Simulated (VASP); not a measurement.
The cell holds one Rh (fcc) (111) slab, with vacuum along c, ions free to move until forces fall under 0.03 eV/Å, no reconstruction beyond this cell, dipole correction on.

Here is the system:

```xyz
5
Lattice="2.7081 0.0000 0.0000 -1.3540 2.3452 0.0000 0.0000 0.0000 26.1731" Properties=species:S:1:pos:R:3 pbc="T T T"
Rh     1.3540     0.7817     8.7053
Rh     0.0000     1.5635    10.8766
Rh     0.0000     0.0000    13.0865
Rh     1.3540     0.7817    15.2965
Rh     0.0000     1.5635    17.4678
```

Level of theory: PBE GGA, VASP's PBE PAW potentials (set 64) (plane waves; VASP). Numerical set-up: 400 eV cut-off, 12×12×1 Γ-centred mesh, first-order Methfessel-Paxton smearing of 0.10 eV, potentials Rh_pv.

Slab and bulk use different k-meshes, so the surface energy is good to a few per cent at best.

Task: Predict its surface energy, work function, band gap (on the k-mesh).

Result: 
```
Item                                                        Result
------------------------  ----------------------------------------
surface energy                                           2.01 J/m²
work function                                              5.18 eV
band gap (on the k-mesh)  none (metal, semimetal or under 0.01 eV)
```

Measured: work function 5.46 eV (computed value off by -0.28 eV), as given by Abhirup Patra et al., Proceedings of the National Academy of Sciences (2017), arXiv:1702.08515.

The cell is a thin slab with vacuum, built from Rh (fcc): (111) face.
